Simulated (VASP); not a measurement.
# Li3Au (Li3Au (Fm-3m)) (Fm-3m) in VASP: further runs

Li3Au (Li3Au (Fm-3m)) is run at these levels: LDA; tasks: single point, relaxation of cell and atoms.

All numbers are computed with VASP 6.6.1; they aren't measurements. Logs are shortened: lines on timing, memory, paths and dates and some standing lists are left out, and cuts for length are marked.

## 1. The cell of the first run

Symmetry: Fm-3m, No. 225, cubic system. The conventional cell has a = 6.101 Å, b = 6.101 Å, c = 6.101 Å, α = 90.00°, β = 90.00°, γ = 90.00°. Within 3.5 Å of Li (site symmetry -43m) lie 10 Li at 2.64 to 3.05 Å and 4 Au at 2.64 Å. Within 3.5 Å of Li (site symmetry m-3m) lie 8 Li at 2.64 Å and 6 Au at 3.05 Å. Within 3.5 Å of Au (site symmetry m-3m) lie 14 Li at 2.64 to 3.05 Å.

## 2. Single point, LDA

INCAR

```
SYSTEM = Li3Au
PREC = Accurate
ENCUT = 520
EDIFF = 1E-7
ISMEAR = -1
SIGMA = 0.05
LREAL = .FALSE.
LASPH = .TRUE.
NELM = 100
ALGO = Normal
ISIF = 2
LWAVE = .FALSE.
LCHARG = .TRUE.
LELF = .TRUE.
LVHAR = .TRUE.
NBANDS = 18
```

KPOINTS

```
Automatic mesh
0
G
  11 11 11
  0 0 0
```

POSCAR

```
Li3Au
1.0
    0.0000000000      3.0502732202      3.0502732202
    3.0502732202      0.0000000000      3.0502732202
    3.0502732202      3.0502732202      0.0000000000
Li Au
3 1
Direct
    0.2500000000      0.2500000000      0.2500000000
    0.5000000000      0.5000000000      0.5000000000
    0.7500000000      0.7500000000      0.7500000000
    0.0000000000      0.0000000000      0.0000000000
```

Potentials or basis: VASP PAW LDA potentials, release 64 (Li_sv, Au).

Started as:

```
cat potpaw_LDA.64/Li_sv/POTCAR potpaw_LDA.64/Au/POTCAR > POTCAR
mpirun -np 1 vasp_std > vasp.out
```

OUTCAR:

```text
SYSTEM = Li3Au
   PREC = Accurate
   ENCUT = 520
   EDIFF = 1E-7
   ISMEAR = -1
   LREAL = .FALSE.
   LASPH = .TRUE.
   NELM = 100
   ISIF = 2

 ion  position               nearest neighbor table
   1  0.250  0.250  0.250-   4 2.64   4 2.64   4 2.64   4 2.64
   2  0.500  0.500  0.500-   4 3.05   4 3.05   4 3.05   4 3.05   4 3.05   4 3.05
   3  0.750  0.750  0.750-   4 2.64   4 2.64   4 2.64   4 2.64
   4  0.000  0.000  0.000-   1 2.64   3 2.64   3 2.64   3 2.64   3 2.64   1 2.64   1 2.64   1 2.64
                             2 3.05   2 3.05   2 3.05   2 3.05   2 3.05   2 3.05

  LATTYP: Found a face centered cubic cell.
 ALAT       =     6.1005464404

  Lattice vectors:

 A1 = (   0.0000000000,   3.0502732202,   3.0502732202)
 A2 = (   3.0502732202,   0.0000000000,   3.0502732202)
 A3 = (   3.0502732202,   3.0502732202,   0.0000000000)

Analysis of symmetry for initial positions (statically):
=====================================================================
 Subroutine PRICEL returns:
 Original cell was already a primitive cell.

 Routine SETGRP: Setting up the symmetry group for a
 face centered cubic supercell.

 Subroutine GETGRP returns: Found 48 space group operations
 (whereof 48 operations were pure point group operations)
 out of a pool of 48 trial point group operations.

The static configuration has the point symmetry O_h .

Analysis of symmetry for dynamics (positions and initial velocities):
=====================================================================
 Subroutine PRICEL returns:
 Original cell was already a primitive cell.

 Routine SETGRP: Setting up the symmetry group for a
 face centered cubic supercell.

 Subroutine GETGRP returns: Found 48 space group operations
 (whereof 48 operations were pure point group operations)
 out of a pool of 48 trial point group operations.

The dynamic configuration has the point symmetry O_h .

 Subroutine INISYM returns: Found 48 space group operations
 (whereof 48 operations are pure point group operations),
 and found     1 'primitive' translations

----------------------------------------------------------------------------------------

                                     Primitive cell

  volume of cell :      56.7605

  direct lattice vectors                    reciprocal lattice vectors
     0.000000000  3.050273220  3.050273220    -0.163919742  0.163919742  0.163919742
     3.050273220  0.000000000  3.050273220     0.163919742 -0.163919742  0.163919742
     3.050273220  3.050273220  0.000000000     0.163919742  0.163919742 -0.163919742

  length of vectors
     4.313737757  4.313737757  4.313737757     0.283917322  0.283917322  0.283917322

  position of ions in fractional coordinates (direct lattice)
     0.250000000  0.250000000  0.250000000
     0.500000000  0.500000000  0.500000000
     0.750000000  0.750000000  0.750000000
     0.000000000  0.000000000  0.000000000

  ion indices of the primitive-cell ions
   primitive index   ion index
                 1           1
                 2           2
                 3           3
                 4           4

----------------------------------------------------------------------------------------

 KPOINTS: Automatic mesh

Automatic generation of k-mesh.
 Grid dimensions read from file:
 generate k-points for:   11   11   11

 Generating k-lattice:

  Cartesian coordinates                     Fractional coordinates (reciprocal lattice)
    -0.014901795  0.014901795  0.014901795     0.090909091  0.000000000  0.000000000
     0.014901795 -0.014901795  0.014901795     0.000000000  0.090909091  0.000000000
     0.014901795  0.014901795 -0.014901795     0.000000000  0.000000000  0.090909091

  Length of vectors
     0.025810666  0.025810666  0.025810666

  Shift w.r.t. Gamma in fractional coordinates (k-lattice)
     0.000000000  0.000000000  0.000000000

 Subroutine IBZKPT returns following result:
 ===========================================

 Found     56 irreducible k-points:

 Following reciprocal coordinates:
            Coordinates               Weight
  0.000000  0.000000  0.000000      1.000000
  0.090909  0.000000  0.000000      8.000000
  0.181818  0.000000  0.000000      8.000000
  0.272727  0.000000  0.000000      8.000000
  0.363636  0.000000  0.000000      8.000000
  0.454545  0.000000  0.000000      8.000000
[... 16 lines left out ...]
 -0.272727  0.181818  0.000000     24.000000
 -0.181818  0.181818  0.000000     12.000000
 [... further k-points ...]
   k-points           NKPTS =     56   k-points in BZ     NKDIM =     56   number of bands    NBANDS=     18
   number of dos      NEDOS =    301   number of ions     NIONS =      4
   total plane-waves  NPLWV =  32768
   dimension x,y,z NGX =    32 NGY =   32 NGZ =   32
   dimension x,y,z NGXF=    64 NGYF=   64 NGZF=   64
   ions per type =               3   1
   NGX,Y,Z   is equivalent  to a cutoff of  12.33, 12.33, 12.33 a.u.
   NGXF,Y,Z  is equivalent  to a cutoff of  24.66, 24.66, 24.66 a.u.
 SYSTEM =  Li3Au
   PREC   = accura    normal or accurate (medium, high low for compatibility)
   ISTART =      0    job   : 0-new  1-cont  2-samecut
   ICHARG =      2    charge: 1-file 2-atom 10-const
   ISPIN  =      1    spin polarized calculation?
   LNONCOLLINEAR =      F non collinear calculations
   LSORBIT =      F    spin-orbit coupling
   LASPH  =      T    aspherical Exc in radial PAW
   ENCUT  =  520.0 eV  38.22 Ry    6.18 a.u.   8.02  8.02  8.02*2*pi/ulx,y,z
   NELM   =    100;   NELMIN=  2; NELMDL= -5     # of ELM steps
   EDIFF  = 0.1E-06   stopping-criterion for ELM
   LREAL  =      F    real-space projection
   EDIFFG = 0.1E-05   stopping-criterion for IOM
   NSW    =      0    number of steps for IOM
   IBRION =     -1    ionic relax: 0-MD 1-quasi-New 2-CG
   NFREE  =      0    steps in history (QN), initial steepest desc. (CG)
   ISIF   =      2    stress and relaxation
   ISYM   =      2    0-nonsym 1-usesym 2-fastsym
   POTIM  = 0.5000    time-step for ionic-motion
   TEBEG  =    0.0;   TEEND  =   0.0 temperature during run
   PSTRESS=    0.0 pullay stress
   NELECT =      20.0000    total number of electrons
   NUPDOWN=      -1.0000    fix difference up-down
   EMIN   =  10.00;   EMAX   =-10.00  energy-range for DOS
   EFERMI =   0.00;   METHOD = LEGACY
   ISMEAR =    -1;   SIGMA  =   0.05  broadening in eV -4-tet -1-fermi 0-gaus
   EFERMI_NEDOS =   21; number of points for ismear=-14 and -15
   IALGO  =     38    algorithm
   IMIX   =      4    mixing-type and parameters
     AMIX     =   0.40;   BMIX     =  1.00
     AMIX_MAG =   1.60;   BMIX_MAG =  1.00
  volume/ion in A,a.u.               =      14.19        95.76
  Fermi-wavevector in a.u.,A,eV,Ry     =   1.156297  2.185085 18.191301  1.337023
  Thomas-Fermi vector in A             =   2.292918
   LORBIT       =      0    0 simple, 1 ext, 2 COOP (PROOUT), +10 PAW based schemes
   GGA     = CA    functional components
   LHFCALC =     F    Hartree Fock is set to
   AEXX    =    0.0000 exact exchange contribution
   IVDW    =     0    specifies the selected vdW correction
   LEPSILON=     F    determine dielectric tensor
   LRPA    =     F    only Hartree local field effects (RPA)
 non-spin polarized calculation
  energy-cutoff  :      520.00
  volume of cell :       56.76
 maximum number of plane-waves:      1550
   NGX = 17   NGY = 17   NGZ = 17

 number of electron      19.9999973 magnetization

 Free energy of the ion-electron system (eV)
  ---------------------------------------------------
  ext. energy  EPLUGINS =         0.00000000
  ---------------------------------------------------
  free energy    TOTEN  =       -12.20462592 eV

  energy without entropy =      -12.19430049  energy(sigma->0) =      -12.19946321

 E-fermi :   4.1518     XC(G=0):  -9.7330

 val. band max:        4.0739622919   @ k =  -0.4545   0.4545   0.0909
 cond. band min:       4.1669045551   @ k =   0.4545   0.4545   0.0000
 fundamental gap:      0.0929422632
 Fermi energy:         4.1518216724

 k-point     1 :       0.0000    0.0000    0.0000
  band No.  band energies     occupation
      1     -41.1287      2.00000
      2     -40.5550      2.00000
      3     -40.5344      2.00000
      4      -2.0632      2.00000
      5      -0.5947      2.00000
      6      -0.5947      2.00000
[... 10 lines left out ...]
     17      11.1954      0.00000
     18      11.1954      0.00000

 k-point     2 :       0.0909    0.0000    0.0000
  band No.  band energies     occupation
      1     -41.1285      2.00000
      2     -40.5547      2.00000
      3     -40.5350      2.00000
      4      -1.9874      2.00000
      5      -0.5856      2.00000
      6      -0.5751      2.00000
[... 10 lines left out ...]
     17      11.1091      0.00000
     18      11.4805      0.00000

 k-point     3 :       0.1818    0.0000    0.0000
  band No.  band energies     occupation
      1     -41.1279      2.00000
      2     -40.5538      2.00000
      3     -40.5365      2.00000
      4      -1.7720      2.00000
      5      -0.5465      2.00000
      6      -0.5333      2.00000
[... 10 lines left out ...]
     17      11.6069      0.00000
     18      11.7997      0.00000

 k-point     4 :       0.2727    0.0000    0.0000
  band No.  band energies     occupation
      1     -41.1270      2.00000
      2     -40.5523      2.00000
      3     -40.5386      2.00000
      4      -1.4707      2.00000
      5      -0.5133      2.00000
      6      -0.5133      2.00000
[... 375 lines left out ...]
      4      -0.8841      2.00000
      5      -0.5305      2.00000
      6      -0.4198      2.00000
[... 10 lines left out ...]
     17      13.2314      0.00000
     18      15.5639      0.00000

 k-point    23 :      -0.2727    0.1818    0.0000
  band No.  band energies     occupation
      1     -41.1260      2.00000
      2     -40.5502      2.00000
      3     -40.5414      2.00000
      4      -1.0369      2.00000
      5      -0.5076      2.00000
      6      -0.3947      2.00000
[... 10 lines left out ...]
     17      12.5439      0.00000
     18      15.2715      0.00000

 k-point    24 :      -0.1818    0.1818    0.0000
  band No.  band energies     occupation
      1     -41.1268      2.00000
      2     -40.5520      2.00000
      3     -40.5392      2.00000
      4      -1.3344      2.00000
      5      -0.5054      2.00000
      6      -0.4850      2.00000
[... 10 lines left out ...]
     17      12.0216      0.00000
     18      14.6202      0.00000

 [... further k-points ...]
[... 5 lines left out ...]
  --------------------------------------------------------------------------------------
  -------------------------------------------------------------------------------------
  Total       -0.0129045     -0.0129045     -0.0129045      0.0000000     -0.0000000     -0.0000000
  in kB       -0.3642541     -0.3642541     -0.3642541      0.0000000     -0.0000000     -0.0000000
  external PRESSURE =      -0.3642541 kB  Pullay stress =       0.0000000 kB

 VOLUME and BASIS-vectors are now :
 -----------------------------------------------------------------------------
  energy-cutoff  :      520.00
  volume of cell :       56.76
      direct lattice vectors                 reciprocal lattice vectors
     0.000000000  3.050273220  3.050273220    -0.163919742  0.163919742  0.163919742
     3.050273220  0.000000000  3.050273220     0.163919742 -0.163919742  0.163919742
     3.050273220  3.050273220  0.000000000     0.163919742  0.163919742 -0.163919742

 POSITION                                       TOTAL-FORCE (eV/Angst)
 -----------------------------------------------------------------------------------
      1.52514      1.52514      1.52514        -0.000000     -0.000000     -0.000000
      3.05027      3.05027      3.05027         0.000000      0.000000      0.000000
      4.57541      4.57541      4.57541         0.000000      0.000000      0.000000
      0.00000      0.00000      0.00000         0.000000      0.000000      0.000000
 -----------------------------------------------------------------------------------
    total drift:                                0.000000     -0.000000      0.000000

  FREE ENERGIE OF THE ION-ELECTRON SYSTEM (eV)
  ---------------------------------------------------
  free  energy   TOTEN  =       -12.2046259185 eV

  energy  without entropy=      -12.1943004919  energy(sigma->0) =      -12.19946321
```

Run time: 33 s. Hardware: 1 thread of Intel Xeon 6975P-C (Granite Rapids), shared host; peak memory 0.18 GiB.

Results:

```yaml
Free_energy: -12.2046 eV
Band_gap_on_the_k_mesh: zero (band 10 reaches 8.33 eV, above the bottom of band 11 at 3.45 eV)
```

Caveat: the cutoff is under 1.25 times the usual one of these potentials, so pressure, stress and relaxed cells hold a basis-set (Pulay) error; spin-orbit coupling is left out, which moves the levels of the heavy elements.

## 3. Relaxation of cell and atoms, LDA

This run uses another cell than the first one, of 14.99 Å³/atom, 1.057 times its volume.

INCAR

```
SYSTEM = Li3Au
ALGO = Normal ; EDIFF = 1E-6
EDIFFG = -0.01 ; ENCUT = 600
IBRION = 2 ; ISIF = 3
ISMEAR = -1 ; LASPH = .True.
LCHARG = .False. ; LREAL = .False.
LWAVE = .False. ; NELM = 100
NSW = 80 ; PREC = Accurate
SIGMA = 0.05
```

KPOINTS

```
k-points
0
Gamma
  11 11 11
  0 0 0
```

POSCAR

```
Li3Au
1.0
    0.0000000000      3.1067226000      3.1067226000
    3.1067226000      0.0000000000      3.1067226000
    3.1067226000      3.1067226000      0.0000000000
Li Au
3 1
Direct
    0.2500000000      0.2500000000      0.2500000000
    0.5000000000      0.5000000000      0.5000000000
    0.7500000000      0.7500000000      0.7500000000
    0.0000000000      0.0000000000      0.0000000000
```

Potentials or basis: VASP PAW LDA potentials, release 64 (Li_sv, Au).

Started as:

```
cat potpaw_LDA.64/Li_sv/POTCAR potpaw_LDA.64/Au/POTCAR > POTCAR
mpirun -np 1 vasp_std > vasp.out
```

OUTCAR:

```text
SYSTEM = Li3Au
   EDIFF = 1E-6
   EDIFFG = -0.01
   ENCUT = 600
   IBRION = 2
   ISIF = 3
   ISMEAR = -1
   LASPH = .True.
   LREAL = .False.
   NELM = 100
   NSW = 80
   PREC = Accurate

 ion  position               nearest neighbor table
   1  0.250  0.250  0.250-   4 2.69   4 2.69   4 2.69   4 2.69
   2  0.500  0.500  0.500-
   3  0.750  0.750  0.750-   4 2.69   4 2.69   4 2.69   4 2.69
   4  0.000  0.000  0.000-   3 2.69   3 2.69   3 2.69   1 2.69   3 2.69   1 2.69   1 2.69   1 2.69

  LATTYP: Found a face centered cubic cell.
 ALAT       =     6.2134452000

  Lattice vectors:

 A1 = (   0.0000000000,   3.1067226000,   3.1067226000)
 A2 = (   3.1067226000,   0.0000000000,   3.1067226000)
 A3 = (   3.1067226000,   3.1067226000,   0.0000000000)

Analysis of symmetry for initial positions (statically):
[... 270 lines left out ...]
 k-point     1 :       0.0000    0.0000    0.0000
  band No.  band energies     occupation
      1     -41.1179      2.00000
      2     -40.5447      2.00000
      3     -40.5238      2.00000
      4      -2.0632      2.00000
      5      -0.5921      2.00000
      6      -0.5921      2.00000
      7      -0.5921      2.00000
      8      -0.1519      2.00000
      9      -0.1519      2.00000
     10       8.3338      0.00000
     11       8.3338      0.00000
     12       8.3338      0.00000
     13      10.3982      0.00000
     14      10.3982      0.00000
[... 377 lines left out ...]
      1     -41.1158      2.00000
      2     -40.5414      2.00000
      3     -40.5286      2.00000
      4      -1.3329      2.00000
      5      -0.5028      2.00000
      6      -0.4823      2.00000
      7      -0.4109      2.00000
      8      -0.2943      2.00000
      9      -0.0301      2.00000
     10       4.7760      0.00001
     11       5.5521      0.00000
     12       8.1791      0.00000
     13       9.9702      0.00000
     14      10.1855      0.00000

 [... further k-points ...]
[... 5 lines left out ...]
  --------------------------------------------------------------------------------------
  -------------------------------------------------------------------------------------
  Total       -0.0277539     -0.0277539     -0.0277539      0.0000000     -0.0000000      0.0000000
  in kB       -0.7840136     -0.7840136     -0.7840136      0.0000000     -0.0000000      0.0000000
  external PRESSURE =      -0.7840136 kB  Pullay stress =       0.0000000 kB
[... 19 lines left out ...]
  FREE ENERGIE OF THE ION-ELECTRON SYSTEM (eV)
  ---------------------------------------------------
  free  energy   TOTEN  =       -12.2081595272 eV

  energy  without entropy=      -12.1978454272  energy(sigma->0) =      -12.20300248

 reached required accuracy - stopping structural energy minimisation
```

OSZICAR:

```text
N       E                     dE             d eps       ncg     rms          rms(c)
DAV:   1     0.107710195643E+03    0.10771E+03   -0.10373E+04  1584   0.162E+03
[... 24 lines left out ...]
DAV:   2    -0.122126684993E+02    0.13586E+00   -0.65747E-01  1580   0.748E+00    0.884E-01
DAV:   3    -0.122099405393E+02    0.27280E-02   -0.23076E-02  2118   0.124E+00    0.502E-01
DAV:   4    -0.122082017857E+02    0.17388E-02   -0.58425E-03  2408   0.444E-01    0.781E-02
DAV:   5    -0.122081616120E+02    0.40174E-04   -0.14819E-03  1992   0.289E-01    0.455E-02
DAV:   6    -0.122081625600E+02   -0.94809E-06   -0.95463E-05  2656   0.678E-02    0.210E-02
DAV:   7    -0.122081596425E+02    0.29175E-05   -0.87721E-06  1848   0.306E-02    0.672E-03
DAV:   8    -0.122081595272E+02    0.11536E-06   -0.18193E-06  1414   0.884E-03
   3 F= -.12208160E+02 E0= -.12203002E+02  d E =-.235294E-01
```

Wall time 72 s (1 thread of Intel Xeon 6975P-C (Granite Rapids), shared host); peak memory 0.2 GiB.

What came out:

```yaml
Free_energy: -12.2082 eV
Relaxed_volume: 14.18 Å³/atom
Relaxed_cell: a = 4.313 Å, b = 4.313 Å, c = 4.313 Å, α = 60.00°, β = 60.00°, γ = 60.00°
Space_group_after_relaxing_to_0.05_Å: Fm-3m (No. 225)
Energy_gained_by_relaxing: 5.9 meV/atom
Ionic_steps: 3
Pressure_after_relaxing: -0.1 GPa
Band_gap_on_the_k_mesh: zero (band 10 reaches 8.33 eV, above the bottom of band 11 at 3.46 eV)
```

The path:
| step | energy change (eV) | largest force (eV/Å) | pressure (GPa) | volume (Å³) |
| --- | --- | --- | --- | --- |
| 1 | 0.0000 | 0.0000 | -2.14 | 59.97 |
| 2 | -0.0176 | 0.0000 | -1.13 | 58.25 |
| 3 | -0.0235 | 0.0000 | -0.08 | 56.72 |

Final structure:
```xyz
4
Lattice="0.0000 3.0495 3.0495 3.0495 0.0000 3.0495 3.0495 3.0495 0.0000" Properties=species:S:1:pos:R:3 pbc="T T T"
Li    1.5247    1.5247    1.5247
Li    3.0495    3.0495    3.0495
Li    4.5742    4.5742    4.5742
Au    0.0000    0.0000    0.0000
```

Levels at points of the mesh, in eV from the Fermi level:
| k point | band 6 | band 7 | band 8 | band 9 | band 10 | band 11 | band 12 | band 13 | band 14 |
| --- | --- | --- | --- | --- | --- | --- | --- | --- | --- |
| (0.00, 0.00, 0.00) | -4.75 | -4.75 | -4.31 | -4.31 | 4.18 | 4.18 | 4.18 | 6.24 | 6.24 |

Caveat: the cutoff is under 1.25 times the usual one of these potentials, so pressure, stress and relaxed cells hold a basis-set (Pulay) error; spin-orbit coupling is left out, which moves the levels of the heavy elements.
